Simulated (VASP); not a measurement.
# NbB2 (P6/mmm) in VASP: notebook

The runs below take NbB2 through relaxation of shape and atoms at fixed volume, with PBEsol.

All numbers are computed with VASP 6.6.1; they aren't measurements. Logs are shortened: lines on timing, memory, paths and dates and some standing lists are left out, and cuts for length are marked.

## 1. The cell of the first run

It takes space group P6/mmm (No. 191, hexagonal). The conventional cell has a = 3.127 Å, b = 3.127 Å, c = 3.319 Å, α = 90.00°, β = 90.00°, γ = 120.00°. Nb (site symmetry 6/mmm) has 12 B at 2.45 Å and 6 Nb at 3.13 Å within 3.2 Å. B (site symmetry -6m2) has 3 B at 1.81 Å within 2.4 Å.

## 2. Relaxation of shape and atoms at fixed volume, PBEsol (volume scaled by 1.03)

File INCAR:

```
SYSTEM = NbB2
PREC = Accurate ; ENCUT = 600
EDIFF = 1E-7 ; ISMEAR = 0
SIGMA = 0.1 ; LREAL = .FALSE.
LASPH = .TRUE. ; NELM = 100
ALGO = Normal ; ISIF = 4
LWAVE = .FALSE. ; LCHARG = .FALSE.
GGA = PS ; IBRION = 2
NSW = 50 ; EDIFFG = -0.01
```

File KPOINTS:

```
regular mesh
0
G
  18 18 12
  0 0 0
```

File POSCAR:

```
NbB2
1.0
    3.1274569488      0.0000000000      0.0000000000
   -1.5637284744      2.7084571669      0.0000000000
    0.0000000000      0.0000000000      3.3187463099
Nb B
1 2
Direct
    0.0000000000      0.0000000000      0.0000000000
    0.3333333333      0.6666666667      0.5000000000
    0.6666666667      0.3333333333      0.5000000000
```

Potentials or basis: VASP PAW PBE potentials, release 64 (Nb_sv, B).

Launch:

```console
$ cat potpaw_PBE.64/Nb_sv/POTCAR potpaw_PBE.64/B/POTCAR > POTCAR
$ mpirun -np 1 vasp_std > vasp.out
```

OUTCAR:

```text
SYSTEM = NbB2
   PREC = Accurate
   ENCUT = 600
   EDIFF = 1E-7
   ISMEAR = 0
   LREAL = .FALSE.
   LASPH = .TRUE.
   NELM = 100
   ISIF = 4
   GGA = PS
   IBRION = 2
   NSW = 50
   EDIFFG = -0.01

 ion  position               nearest neighbor table
   1  0.000  0.000  0.000-   2 2.45   3 2.45   2 2.45   3 2.45   2 2.45   2 2.45   3 2.45   3 2.45
                             3 2.45   3 2.45   2 2.45   2 2.45
   2  0.333  0.667  0.500-   3 1.81   3 1.81   3 1.81   1 2.45   1 2.45   1 2.45   1 2.45   1 2.45
                             1 2.45
   3  0.667  0.333  0.500-   2 1.81   2 1.81   2 1.81   1 2.45   1 2.45   1 2.45   1 2.45   1 2.45
                             1 2.45

  LATTYP: Found a hexagonal cell.
 ALAT       =     3.1274569488
 C/A-ratio  =     1.0611645066

  Lattice vectors:

 A1 = (   3.1274569488,   0.0000000000,   0.0000000000)
 A2 = (  -1.5637284744,   2.7084571669,   0.0000000000)
 A3 = (   0.0000000000,   0.0000000000,   3.3187463099)

Analysis of symmetry for initial positions (statically):
=====================================================================
 Subroutine PRICEL returns:
 Original cell was already a primitive cell.

 Routine SETGRP: Setting up the symmetry group for a
 hexagonal supercell.

 Subroutine GETGRP returns: Found 24 space group operations
 (whereof 24 operations were pure point group operations)
 out of a pool of 24 trial point group operations.

The static configuration has the point symmetry D_6h.

Analysis of symmetry for dynamics (positions and initial velocities):
=====================================================================
 Subroutine PRICEL returns:
 Original cell was already a primitive cell.

 Routine SETGRP: Setting up the symmetry group for a
 hexagonal supercell.

 Subroutine GETGRP returns: Found 24 space group operations
 (whereof 24 operations were pure point group operations)
 out of a pool of 24 trial point group operations.

The dynamic configuration has the point symmetry D_6h.

 Subroutine INISYM returns: Found 24 space group operations
 (whereof 24 operations are pure point group operations),
 and found     1 'primitive' translations

----------------------------------------------------------------------------------------

                                     Primitive cell

  volume of cell :      28.1117

  direct lattice vectors                    reciprocal lattice vectors
     3.127456949  0.000000000  0.000000000     0.319748606  0.184606944  0.000000000
    -1.563728474  2.708457167  0.000000000     0.000000000  0.369213888  0.000000000
     0.000000000  0.000000000  3.318746310     0.000000000  0.000000000  0.301318602

  length of vectors
     3.127456949  3.127456949  3.318746310     0.369213888  0.369213888  0.301318602

  position of ions in fractional coordinates (direct lattice)
     0.000000000  0.000000000  0.000000000
     0.333333333  0.666666667  0.500000000
     0.666666667  0.333333333  0.500000000

  ion indices of the primitive-cell ions
   primitive index   ion index
                 1           1
                 2           2
                 3           3

----------------------------------------------------------------------------------------

 KPOINTS: regular mesh

Automatic generation of k-mesh.
 Grid dimensions read from file:
 generate k-points for:   18   18   12

 Generating k-lattice:

  Cartesian coordinates                     Fractional coordinates (reciprocal lattice)
     0.017763811  0.010255941  0.000000000     0.055555556 -0.000000000  0.000000000
     0.000000000  0.020511883  0.000000000     0.000000000  0.055555556  0.000000000
     0.000000000  0.000000000  0.025109884     0.000000000  0.000000000  0.083333333

  Length of vectors
     0.020511883  0.020511883  0.025109884

  Shift w.r.t. Gamma in fractional coordinates (k-lattice)
     0.000000000  0.000000000  0.000000000

 Subroutine IBZKPT returns following result:
 ===========================================

 Found    259 irreducible k-points:

 Following reciprocal coordinates:
            Coordinates               Weight
  0.000000  0.000000  0.000000      1.000000
  0.055556 -0.000000  0.000000      6.000000
  0.111111 -0.000000  0.000000      6.000000
  0.166667 -0.000000  0.000000      6.000000
  0.222222 -0.000000  0.000000      6.000000
  0.277778  0.000000  0.000000      6.000000
[... 16 lines left out ...]
  0.333333  0.111111  0.000000     12.000000
  0.388889  0.111111  0.000000     12.000000
 [... further k-points ...]
   k-points           NKPTS =    259   k-points in BZ     NKDIM =    259   number of bands    NBANDS=     13
   number of dos      NEDOS =    301   number of ions     NIONS =      3
   total plane-waves  NPLWV =  21952
   dimension x,y,z NGX =    28 NGY =   28 NGZ =   28
   dimension x,y,z NGXF=    56 NGYF=   56 NGZF=   56
   ions per type =               1   2
   NGX,Y,Z   is equivalent  to a cutoff of  14.88, 14.88, 14.03 a.u.
   NGXF,Y,Z  is equivalent  to a cutoff of  29.77, 29.77, 28.05 a.u.
 SYSTEM =  NbB2
   PREC   = accura    normal or accurate (medium, high low for compatibility)
   ISTART =      0    job   : 0-new  1-cont  2-samecut
   ICHARG =      2    charge: 1-file 2-atom 10-const
   ISPIN  =      1    spin polarized calculation?
   LNONCOLLINEAR =      F non collinear calculations
   LSORBIT =      F    spin-orbit coupling
   LASPH  =      T    aspherical Exc in radial PAW
   ENCUT  =  600.0 eV  44.10 Ry    6.64 a.u.   6.25  6.25  6.63*2*pi/ulx,y,z
   NELM   =    100;   NELMIN=  2; NELMDL= -5     # of ELM steps
   EDIFF  = 0.1E-06   stopping-criterion for ELM
   LREAL  =      F    real-space projection
   EDIFFG = -.1E-01   stopping-criterion for IOM
   NSW    =     50    number of steps for IOM
   IBRION =      2    ionic relax: 0-MD 1-quasi-New 2-CG
   NFREE  =      1    steps in history (QN), initial steepest desc. (CG)
   ISIF   =      4    stress and relaxation
   ISYM   =      2    0-nonsym 1-usesym 2-fastsym
   POTIM  = 0.5000    time-step for ionic-motion
   TEBEG  =    0.0;   TEEND  =   0.0 temperature during run
   PSTRESS=    0.0 pullay stress
   NELECT =      19.0000    total number of electrons
   NUPDOWN=      -1.0000    fix difference up-down
   EMIN   =  10.00;   EMAX   =-10.00  energy-range for DOS
   EFERMI =   0.00;   METHOD = LEGACY
   ISMEAR =     0;   SIGMA  =   0.10  broadening in eV -4-tet -1-fermi 0-gaus
   EFERMI_NEDOS =   21; number of points for ismear=-14 and -15
   IALGO  =     38    algorithm
   IMIX   =      4    mixing-type and parameters
     AMIX     =   0.40;   BMIX     =  1.00
     AMIX_MAG =   1.60;   BMIX_MAG =  1.00
  volume/ion in A,a.u.               =       9.37        63.24
  Fermi-wavevector in a.u.,A,eV,Ry     =   1.436692  2.714954 28.083554  2.064083
  Thomas-Fermi vector in A             =   2.555852
   LORBIT       =      0    0 simple, 1 ext, 2 COOP (PROOUT), +10 PAW based schemes
   GGA     = PS    functional components
   LHFCALC =     F    Hartree Fock is set to
   AEXX    =    0.0000 exact exchange contribution
   IVDW    =     0    specifies the selected vdW correction
   LEPSILON=     F    determine dielectric tensor
   LRPA    =     F    only Hartree local field effects (RPA)
 conjugate gradient relaxation of ions
 non-spin polarized calculation
 Gauss-broadening in eV      SIGMA  =   0.10
  energy-cutoff  :      600.00
  volume of cell :       28.11
 maximum number of plane-waves:       962
 NGX is ok and might be reduce to    28
   NGX = 13   NGY = 13   NGZ = 13

--------------------------------------- Ionic step        1  -------------------------------------------

 number of electron      19.0000001 magnetization

 Free energy of the ion-electron system (eV)
  ---------------------------------------------------
  ext. energy  EPLUGINS =         0.00000000
  ---------------------------------------------------
  free energy    TOTEN  =       -27.38731166 eV

  energy without entropy =      -27.38213401  energy(sigma->0) =      -27.38472283

------------------------ aborting loop because EDIFF is reached ----------------------------------------

  FORCE on cell =-STRESS in cart. coord.  units (eV):
  Direction    XX          YY          ZZ          XY          YZ          ZX
  --------------------------------------------------------------------------------------
  -------------------------------------------------------------------------------------
  Total       -1.5448323     -1.5448323     -1.4500953      0.0000000     -0.0000000      0.0000000
  in kB      -88.0449720    -88.0449720    -82.6456017      0.0000000     -0.0000000      0.0000000
  external PRESSURE =     -86.2451819 kB  Pullay stress =       0.0000000 kB

 VOLUME and BASIS-vectors are now :
 -----------------------------------------------------------------------------
  energy-cutoff  :      600.00
  volume of cell :       28.11
      direct lattice vectors                 reciprocal lattice vectors
     3.127456949  0.000000000  0.000000000     0.319748606  0.184606944  0.000000000
    -1.563728474  2.708457167  0.000000000     0.000000000  0.369213888  0.000000000
     0.000000000  0.000000000  3.318746310     0.000000000  0.000000000  0.301318602

 POSITION                                       TOTAL-FORCE (eV/Angst)
 -----------------------------------------------------------------------------------
      0.00000      0.00000      0.00000        -0.000000      0.000000     -0.000000
     -0.00000      1.80564      1.65937        -0.000000      0.000000     -0.000000
      1.56373      0.90282      1.65937         0.000000      0.000000      0.000000
 -----------------------------------------------------------------------------------
    total drift:                               -0.000000      0.000000      0.000000

  FREE ENERGIE OF THE ION-ELECTRON SYSTEM (eV)
  ---------------------------------------------------
  free  energy   TOTEN  =       -27.3873116576 eV

  energy  without entropy=      -27.3821340051  energy(sigma->0) =      -27.38472283

--------------------------------------- Ionic step        2  -------------------------------------------

 number of electron      19.0000001 magnetization

 Free energy of the ion-electron system (eV)
  ---------------------------------------------------
  ext. energy  EPLUGINS =         0.00000000
  ---------------------------------------------------
  free energy    TOTEN  =       -27.38736930 eV

  energy without entropy =      -27.38216605  energy(sigma->0) =      -27.38476767

 E-fermi :  12.2537     XC(G=0): -13.0934

 val. band max:       12.2536980082   @ k =   0.1667   0.0556   0.0833
 cond. band min:      12.2586182430   @ k =   0.1667   0.1111   0.4167
 fundamental gap:      0.0049202347
 Fermi energy:        12.2537400064

 k-point     1 :       0.0000    0.0000    0.0000
  band No.  band energies     occupation
      1     -43.4378      2.00000
      2     -19.6368      2.00000
      3     -19.2152      2.00000
      4     -19.2152      2.00000
      5      -1.9312      2.00000
      6       7.9450      2.00000
      7       7.9450      2.00000
      8       8.0159      2.00000
      9       9.1580      2.00000
     10      13.4395      0.00000
     11      13.4395      0.00000
     12      15.3546      0.00000
     13      15.3546      0.00000

 k-point     2 :       0.0556   -0.0000    0.0000
  band No.  band energies     occupation
      1     -43.4354      2.00000
      2     -19.6332      2.00000
      3     -19.2373      2.00000
      4     -19.2202      2.00000
      5      -1.8686      2.00000
      6       7.7802      2.00000
      7       7.9635      2.00000
      8       8.0636      2.00000
      9       9.0492      2.00000
     10      13.4086      0.00000
     11      13.5993      0.00000
[... 339 lines left out ...]
 k-point    24 :       0.3889    0.1111    0.0000
  band No.  band energies     occupation
      1     -43.3567      2.00000
      2     -19.8665      2.00000
      3     -19.5176      2.00000
      4     -19.4240      2.00000
      5       1.5167      2.00000
      6       3.0714      2.00000
      7       6.5504      2.00000
      8       7.3397      2.00000
      9       9.3373      2.00000
     10      11.2678      2.00000
     11      13.7192      0.00000
     12      15.1129      0.00000
     13      15.6408      0.00000

 [... further k-points ...]
[... 5 lines left out ...]
  --------------------------------------------------------------------------------------
  -------------------------------------------------------------------------------------
  Total       -1.5133874     -1.5133874     -1.4939126      0.0000000      0.0000000      0.0000000
  in kB      -86.2528274    -86.2528274    -85.1428924      0.0000000      0.0000000      0.0000000
  external PRESSURE =     -85.8828491 kB  Pullay stress =       0.0000000 kB

 VOLUME and BASIS-vectors are now :
 -----------------------------------------------------------------------------
  energy-cutoff  :      600.00
  volume of cell :       28.11
      direct lattice vectors                 reciprocal lattice vectors
     3.125869574  0.000000000  0.000000000     0.319910980  0.184700691 -0.000000000
    -1.562934787  2.707082460 -0.000000000     0.000000000  0.369401381  0.000000000
     0.000000000 -0.000000000  3.322117808     0.000000000  0.000000000  0.301012805

 POSITION                                       TOTAL-FORCE (eV/Angst)
 -----------------------------------------------------------------------------------
      3.12587     -0.00000      3.32212        -0.000000     -0.000000     -0.000000
     -0.00000      1.80472      1.66106         0.000000     -0.000000     -0.000000
      1.56293      0.90236      1.66106        -0.000000      0.000000      0.000000
 -----------------------------------------------------------------------------------
    total drift:                                0.000000      0.000000      0.000000

  FREE ENERGIE OF THE ION-ELECTRON SYSTEM (eV)
  ---------------------------------------------------
  free  energy   TOTEN  =       -27.3873692959 eV

  energy  without entropy=      -27.3821660517  energy(sigma->0) =      -27.38476767

 reached required accuracy - stopping structural energy minimisation
```

Run time: 1.7 min. Hardware: 1 thread of Intel Xeon 6975P-C (Granite Rapids), shared host; peak memory 0.26 GiB.

What came out:

```yaml
Free_energy: -27.3874 eV
Energy_gained_by_relaxing: 0.0 meV/atom
Ionic_steps: 2
Pressure_after_relaxing: -8.6 GPa
```

Stress tensor (GPa, compression positive):
```
-8.63  0.00  0.00
 0.00 -8.63  0.00
 0.00  0.00 -8.51
```

Final structure:
```
Nb B
1.0
     3.12587    0.00000    0.00000
    -1.56293    2.70708    0.00000
     0.00000    0.00000    3.32212
Nb B
1 2
Direct
  0.00000 0.00000 0.00000
  0.33333 0.66667 0.50000
  0.66667 0.33333 0.50000
```

Caveat: the PAW data sets were made with another functional, which shifts forces and pressure a little.

## 3. Relaxation of shape and atoms at fixed volume, PBEsol (volume scaled by 1.06)

File INCAR:

```
SYSTEM = NbB2
PREC = Accurate ; ENCUT = 600
EDIFF = 1E-6 ; ISMEAR = 0
SIGMA = 0.1 ; LREAL = .False.
LASPH = .True. ; NELM = 60
ALGO = Normal ; ISIF = 4
LWAVE = .False. ; LCHARG = .False.
GGA = PS ; IBRION = 2
NSW = 50 ; EDIFFG = -0.01
```

File KPOINTS:

```
regular mesh
0
Gamma
  18 18 12
  0 0 0
```

File POSCAR:

```
NbB2
1.0
    3.1547295073      0.0000000000      0.0000000000
   -1.5773647537      2.7320758954      0.0000000000
    0.0000000000      0.0000000000      3.3566118269
Nb B
1 2
Direct
    0.0000000000      0.0000000000      0.0000000000
    0.3333333333      0.6666666667      0.5000000000
    0.6666666667      0.3333333333      0.5000000000
```

Potentials or basis: VASP PAW PBE potentials, release 64 (Nb_sv, B).

Launch:

```console
$ cat potpaw_PBE.64/Nb_sv/POTCAR potpaw_PBE.64/B/POTCAR > POTCAR
$ mpirun -np 1 vasp_std > vasp.out
```

It took 87 s on 1 thread of Intel Xeon 6975P-C (Granite Rapids), shared host; peak memory 0.26 GiB.

Results (log left out):

| Item | Value |
| --- | --- |
| Free energy | -27.3252 eV |
| Energy gained by relaxing | 0.0 meV/atom |
| Ionic steps | 2 |
| Pressure after relaxing | -15.8 GPa |

Stress tensor (GPa, compression positive):
```
-15.83   0.00   0.00
  0.00 -15.83   0.00
  0.00   0.00 -15.67
```

Final structure:
```xyz
3
Lattice="3.1530 0.0000 0.0000 -1.5765 2.7305 0.0000 0.0000 0.0000 3.3604" Properties=species:S:1:pos:R:3 pbc="T T T"
Nb    0.0000    0.0000    3.3604
B     0.0000    1.8204    1.6802
B     1.5765    0.9102    1.6802
```

Levels at points of the mesh, in eV from the Fermi level:
| k point | band 7 | band 8 | band 9 | band 10 | band 11 | band 12 |
| --- | --- | --- | --- | --- | --- | --- |
| (0.00, 0.00, 0.00) | -4.17 | -4.10 | -3.08 | 1.13 | 1.13 | 2.98 |
| (0.50, 0.00, 0.00) | -4.97 | -4.27 | -4.14 | 0.27 | 1.71 | 2.35 |
| (0.00, 0.00, 0.50) | -1.90 | -1.90 | -1.74 | -1.74 | -1.13 | -1.13 |
| (0.50, 0.00, 0.50) | -6.03 | -5.58 | -3.44 | 1.99 | 2.71 | 3.33 |

Caveat: the PAW data sets were made with another functional, which shifts forces and pressure a little.
